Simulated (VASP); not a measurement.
# BaHg (Pm-3m) in VASP: relaxation of cell and atoms with PBEsol

Aim: the relaxation of cell and atoms of BaHg with PBEsol.

Everything below comes from runs of VASP 6.6.1. Logs are shortened: lines on timing, memory, paths and dates and some standing lists are left out, and cuts for length are marked.

### Step 1. The cell of the first run

The structure is cubic, space group Pm-3m (No. 221). The conventional cell has a = 4.179 Å, b = 4.179 Å, c = 4.179 Å, α = 90.00°, β = 90.00°, γ = 90.00°. Ba (site symmetry m-3m) has 8 Hg at 3.62 Å and 6 Ba at 4.18 Å within 4.8 Å. Within 4.8 Å of Hg (site symmetry m-3m) lie 8 Ba at 3.62 Å and 6 Hg at 4.18 Å.

### Step 2. Relaxation of cell and atoms, PBEsol

Contents of INCAR:

```
PREC = Accurate ; ENCUT = 550
EDIFF = 1E-7 ; ISMEAR = 0
SIGMA = 0.1 ; LREAL = False
LASPH = True ; NELM = 120
ALGO = Normal ; ISIF = 3
LWAVE = False ; LCHARG = False
GGA = PS ; IBRION = 2
NSW = 100 ; EDIFFG = -0.005
GGA_COMPAT = False ; NELMIN = 4
```

Contents of KPOINTS:

```
regular mesh
0
Gamma
  10 10 10
```

Contents of POSCAR:

```
BaHg
1.0
    4.1787600400      0.0000000000      0.0000000000
    0.0000000000      4.1787600400      0.0000000000
    0.0000000000      0.0000000000      4.1787600400
Ba Hg
1 1
Direct
    0.0000000000      0.0000000000      0.0000000000
    0.5000000000      0.5000000000      0.5000000000
```

Potentials or basis: VASP PAW PBE potentials, release 64 (Ba_sv, Hg_sv_GW).

Launch:

```bash
cat potpaw_PBE.64/Ba_sv/POTCAR potpaw_PBE.64/Hg_sv_GW/POTCAR > POTCAR
mpirun -np 1 vasp_std > vasp.out
```

OUTCAR:

```text
PREC = Accurate
   ENCUT = 550
   EDIFF = 1E-7
   ISMEAR = 0
   LREAL = False
   LASPH = True
   NELM = 120
   ISIF = 3
   GGA = PS
   IBRION = 2
   NSW = 100
   EDIFFG = -0.005
   NELMIN = 4

 ion  position               nearest neighbor table
   1  0.000  0.000  0.000-   2 3.62   2 3.62   2 3.62   2 3.62   2 3.62   2 3.62   2 3.62   2 3.62

   2  0.500  0.500  0.500-   1 3.62   1 3.62   1 3.62   1 3.62   1 3.62   1 3.62   1 3.62   1 3.62

  LATTYP: Found a simple cubic cell.
 ALAT       =     4.1787600400

  Lattice vectors:

 A1 = (   4.1787600400,   0.0000000000,   0.0000000000)
 A2 = (   0.0000000000,   4.1787600400,   0.0000000000)
 A3 = (   0.0000000000,   0.0000000000,   4.1787600400)

Analysis of symmetry for initial positions (statically):
=====================================================================
 Subroutine PRICEL returns:
 Original cell was already a primitive cell.

 Routine SETGRP: Setting up the symmetry group for a
 simple cubic supercell.

 Subroutine GETGRP returns: Found 48 space group operations
 (whereof 48 operations were pure point group operations)
 out of a pool of 48 trial point group operations.

The static configuration has the point symmetry O_h .

Analysis of symmetry for dynamics (positions and initial velocities):
=====================================================================
 Subroutine PRICEL returns:
 Original cell was already a primitive cell.

 Routine SETGRP: Setting up the symmetry group for a
 simple cubic supercell.

 Subroutine GETGRP returns: Found 48 space group operations
 (whereof 48 operations were pure point group operations)
 out of a pool of 48 trial point group operations.

The dynamic configuration has the point symmetry O_h .

 Subroutine INISYM returns: Found 48 space group operations
 (whereof 48 operations are pure point group operations),
 and found     1 'primitive' translations

----------------------------------------------------------------------------------------

                                     Primitive cell

  volume of cell :      72.9697

  direct lattice vectors                    reciprocal lattice vectors
     4.178760040  0.000000000  0.000000000     0.239305438  0.000000000  0.000000000
     0.000000000  4.178760040  0.000000000     0.000000000  0.239305438  0.000000000
     0.000000000  0.000000000  4.178760040     0.000000000  0.000000000  0.239305438

  length of vectors
     4.178760040  4.178760040  4.178760040     0.239305438  0.239305438  0.239305438

  position of ions in fractional coordinates (direct lattice)
     0.000000000  0.000000000  0.000000000
     0.500000000  0.500000000  0.500000000

  ion indices of the primitive-cell ions
   primitive index   ion index
                 1           1
                 2           2

----------------------------------------------------------------------------------------

 KPOINTS: regular mesh

Automatic generation of k-mesh.
 Grid dimensions read from file:
 generate k-points for:   10   10   10

 Generating k-lattice:

  Cartesian coordinates                     Fractional coordinates (reciprocal lattice)
     0.023930544  0.000000000  0.000000000     0.100000000  0.000000000  0.000000000
     0.000000000  0.023930544  0.000000000     0.000000000  0.100000000  0.000000000
     0.000000000  0.000000000  0.023930544     0.000000000  0.000000000  0.100000000

  Length of vectors
     0.023930544  0.023930544  0.023930544

  Shift w.r.t. Gamma in fractional coordinates (k-lattice)
     0.000000000  0.000000000  0.000000000

 Subroutine IBZKPT returns following result:
 ===========================================

 Found     56 irreducible k-points:

 Following reciprocal coordinates:
            Coordinates               Weight
  0.000000  0.000000  0.000000      1.000000
  0.100000  0.000000  0.000000      6.000000
  0.200000  0.000000  0.000000      6.000000
  0.300000  0.000000  0.000000      6.000000
  0.400000  0.000000  0.000000      6.000000
  0.500000  0.000000  0.000000      3.000000
[... 16 lines left out ...]
  0.200000  0.100000  0.100000     24.000000
  0.300000  0.100000  0.100000     24.000000
 [... further k-points ...]
   k-points           NKPTS =     56   k-points in BZ     NKDIM =     56   number of bands    NBANDS=     19
   number of dos      NEDOS =    301   number of ions     NIONS =      2
   total plane-waves  NPLWV =  32768
   dimension x,y,z NGX =    32 NGY =   32 NGZ =   32
   dimension x,y,z NGXF=    64 NGYF=   64 NGZF=   64
   ions per type =               1   1
   NGX,Y,Z   is equivalent  to a cutoff of  12.73, 12.73, 12.73 a.u.
   NGXF,Y,Z  is equivalent  to a cutoff of  25.46, 25.46, 25.46 a.u.
 SYSTEM =  unknown system
   PREC   = accura    normal or accurate (medium, high low for compatibility)
   ISTART =      0    job   : 0-new  1-cont  2-samecut
   ICHARG =      2    charge: 1-file 2-atom 10-const
   ISPIN  =      1    spin polarized calculation?
   LNONCOLLINEAR =      F non collinear calculations
   LSORBIT =      F    spin-orbit coupling
   LASPH  =      T    aspherical Exc in radial PAW
   ENCUT  =  550.0 eV  40.42 Ry    6.36 a.u.   7.99  7.99  7.99*2*pi/ulx,y,z
   NELM   =    120;   NELMIN=  4; NELMDL= -5     # of ELM steps
   EDIFF  = 0.1E-06   stopping-criterion for ELM
   LREAL  =      F    real-space projection
   EDIFFG = -.5E-02   stopping-criterion for IOM
   NSW    =    100    number of steps for IOM
   IBRION =      2    ionic relax: 0-MD 1-quasi-New 2-CG
   NFREE  =      1    steps in history (QN), initial steepest desc. (CG)
   ISIF   =      3    stress and relaxation
   ISYM   =      2    0-nonsym 1-usesym 2-fastsym
   POTIM  = 0.5000    time-step for ionic-motion
   TEBEG  =    0.0;   TEEND  =   0.0 temperature during run
   PSTRESS=    0.0 pullay stress
   NELECT =      30.0000    total number of electrons
   NUPDOWN=      -1.0000    fix difference up-down
   EMIN   =  10.00;   EMAX   =-10.00  energy-range for DOS
   EFERMI =   0.00;   METHOD = LEGACY
   ISMEAR =     0;   SIGMA  =   0.10  broadening in eV -4-tet -1-fermi 0-gaus
   EFERMI_NEDOS =   21; number of points for ismear=-14 and -15
   IALGO  =     38    algorithm
   IMIX   =      4    mixing-type and parameters
     AMIX     =   0.40;   BMIX     =  1.00
     AMIX_MAG =   1.60;   BMIX_MAG =  1.00
  volume/ion in A,a.u.               =      36.48       246.21
  Fermi-wavevector in a.u.,A,eV,Ry     =   1.217310  2.300382 20.161703  1.481843
  Thomas-Fermi vector in A             =   2.352635
   LORBIT       =      0    0 simple, 1 ext, 2 COOP (PROOUT), +10 PAW based schemes
   GGA     = PS    functional components
   LHFCALC =     F    Hartree Fock is set to
   AEXX    =    0.0000 exact exchange contribution
   IVDW    =     0    specifies the selected vdW correction
   LEPSILON=     F    determine dielectric tensor
   LRPA    =     F    only Hartree local field effects (RPA)
 conjugate gradient relaxation of ions
 non-spin polarized calculation
 Gauss-broadening in eV      SIGMA  =   0.10
  energy-cutoff  :      550.00
  volume of cell :       72.97
 maximum number of plane-waves:      2176
 NGX is ok and might be reduce to    32
   NGX = 15   NGY = 15   NGZ = 15

--------------------------------------- Ionic step        1  -------------------------------------------

 number of electron      30.0000005 magnetization

 Free energy of the ion-electron system (eV)
  ---------------------------------------------------
  ext. energy  EPLUGINS =         0.00000000
  ---------------------------------------------------
  free energy    TOTEN  =        -3.82506788 eV

  energy without entropy =       -3.81640762  energy(sigma->0) =       -3.82073775

------------------------ aborting loop because EDIFF is reached ----------------------------------------

  FORCE on cell =-STRESS in cart. coord.  units (eV):
  Direction    XX          YY          ZZ          XY          YZ          ZX
  --------------------------------------------------------------------------------------
  -------------------------------------------------------------------------------------
  Total       -0.6209311     -0.6209311     -0.6209311      0.0000000      0.0000000     -0.0000000
  in kB      -13.6336358    -13.6336358    -13.6336358      0.0000000      0.0000000     -0.0000000
  external PRESSURE =     -13.6336358 kB  Pullay stress =       0.0000000 kB
[... 57 lines left out ...]
  energy  without entropy=       -3.8329009147  energy(sigma->0) =       -3.83714947

--------------------------------------- Ionic step        3  -------------------------------------------

 number of electron      29.9999995 magnetization

 Free energy of the ion-electron system (eV)
  ---------------------------------------------------
  ext. energy  EPLUGINS =         0.00000000
  ---------------------------------------------------
  free energy    TOTEN  =        -3.84173690 eV

  energy without entropy =       -3.83330030  energy(sigma->0) =       -3.83751860

 E-fermi :   3.8125     XC(G=0):  -9.6178

 val. band max:        3.7694443800   @ k =   0.4000   0.4000   0.2000
 cond. band min:       3.8128096855   @ k =   0.3000   0.3000   0.2000
 fundamental gap:      0.0433653055
 Fermi energy:         3.8124595951

 k-point     1 :       0.0000    0.0000    0.0000
  band No.  band energies     occupation
      1    -111.5743      2.00000
      2     -59.8403      2.00000
      3     -59.8403      2.00000
      4     -59.8403      2.00000
      5     -24.4852      2.00000
      6      -9.4690      2.00000
[... 11 lines left out ...]
     18       7.9186      0.00000
     19       7.9186      0.00000
[... 489 lines left out ...]
      3     -59.8404      2.00000
      4     -59.8404      2.00000
      5     -24.4494      2.00000
      6      -9.8960      2.00000
[... 11 lines left out ...]
     18       5.8729      0.00000
     19       7.9051      0.00000

 [... further k-points ...]
[... 5 lines left out ...]
  --------------------------------------------------------------------------------------
  -------------------------------------------------------------------------------------
  Total       -0.0025373     -0.0025373     -0.0025373      0.0000000     -0.0000000      0.0000000
  in kB       -0.0587097     -0.0587097     -0.0587097      0.0000000     -0.0000000      0.0000000
  external PRESSURE =      -0.0587097 kB  Pullay stress =       0.0000000 kB
[... 17 lines left out ...]
  FREE ENERGIE OF THE ION-ELECTRON SYSTEM (eV)
  ---------------------------------------------------
  free  energy   TOTEN  =        -3.8417368980 eV

  energy  without entropy=       -3.8333002995  energy(sigma->0) =       -3.83751860

 reached required accuracy - stopping structural energy minimisation
```

It took 98 s on 1 thread of Intel Xeon Platinum 8375C at 2.90GHz (Ice Lake), shared host; peak memory 0.27 GiB.

Results:

```
Free energy                           : -3.8417 eV
Relaxed volume                        : 34.62 Å³/atom
Relaxed cell                          : a = 4.106 Å, b = 4.106 Å, c = 4.106 Å, α = 90.00°, β = 90.00°, γ = 90.00°
Space group after relaxing (to 0.1 Å) : Pm-3m (No. 221)
Energy gained by relaxing             : 8.3 meV/atom
Ionic steps                           : 3
Pressure after relaxing               : 0.0 GPa
Band gap on the k mesh                : zero (bands 15 and 16 overlap by 2.18 eV)
```

Step by step:
```tsv
step	energy change (eV)	largest force (eV/Å)	pressure (GPa)	volume (Å³)
1	0.0000	0.0000	-1.36	72.97
2	-0.0163	0.0000	-0.21	69.74
3	-0.0167	0.0000	-0.01	69.24
```

Final structure:
```xyz
2
Lattice="4.1064 0.0000 0.0000 0.0000 4.1064 0.0000 0.0000 0.0000 4.1064" Properties=species:S:1:pos:R:3 pbc="T T T"
Ba    0.0000    0.0000    0.0000
Hg    2.0532    2.0532    2.0532
```

Levels at points of the mesh, in eV from the Fermi level:
| k point | band 11 | band 12 | band 13 | band 14 | band 15 | band 16 | band 17 | band 18 | band 19 |
| --- | --- | --- | --- | --- | --- | --- | --- | --- | --- |
| (0.00, 0.00, 0.00) | -6.99 | -6.99 | -6.99 | -6.27 | 0.83 | 0.83 | 4.11 | 4.11 | 4.11 |
| (0.50, 0.00, 0.00) | -6.98 | -6.97 | -6.94 | -4.22 | -2.03 | 0.94 | 1.61 | 1.61 | 4.94 |
| (0.50, 0.50, 0.00) | -7.11 | -7.11 | -6.79 | -4.52 | 0.73 | 0.73 | 1.28 | 3.59 | 3.59 |
| (0.50, 0.50, 0.50) | -6.99 | -6.78 | -6.78 | -2.92 | -1.31 | -1.31 | -1.31 | 6.27 | 6.27 |

Caveat: the PAW data sets were made with another functional, which shifts forces and pressure a little; spin-orbit coupling is left out, which moves the levels of the heavy elements.

The gap in the log of VASP goes by the Fermi energy; the results here count the filled bands.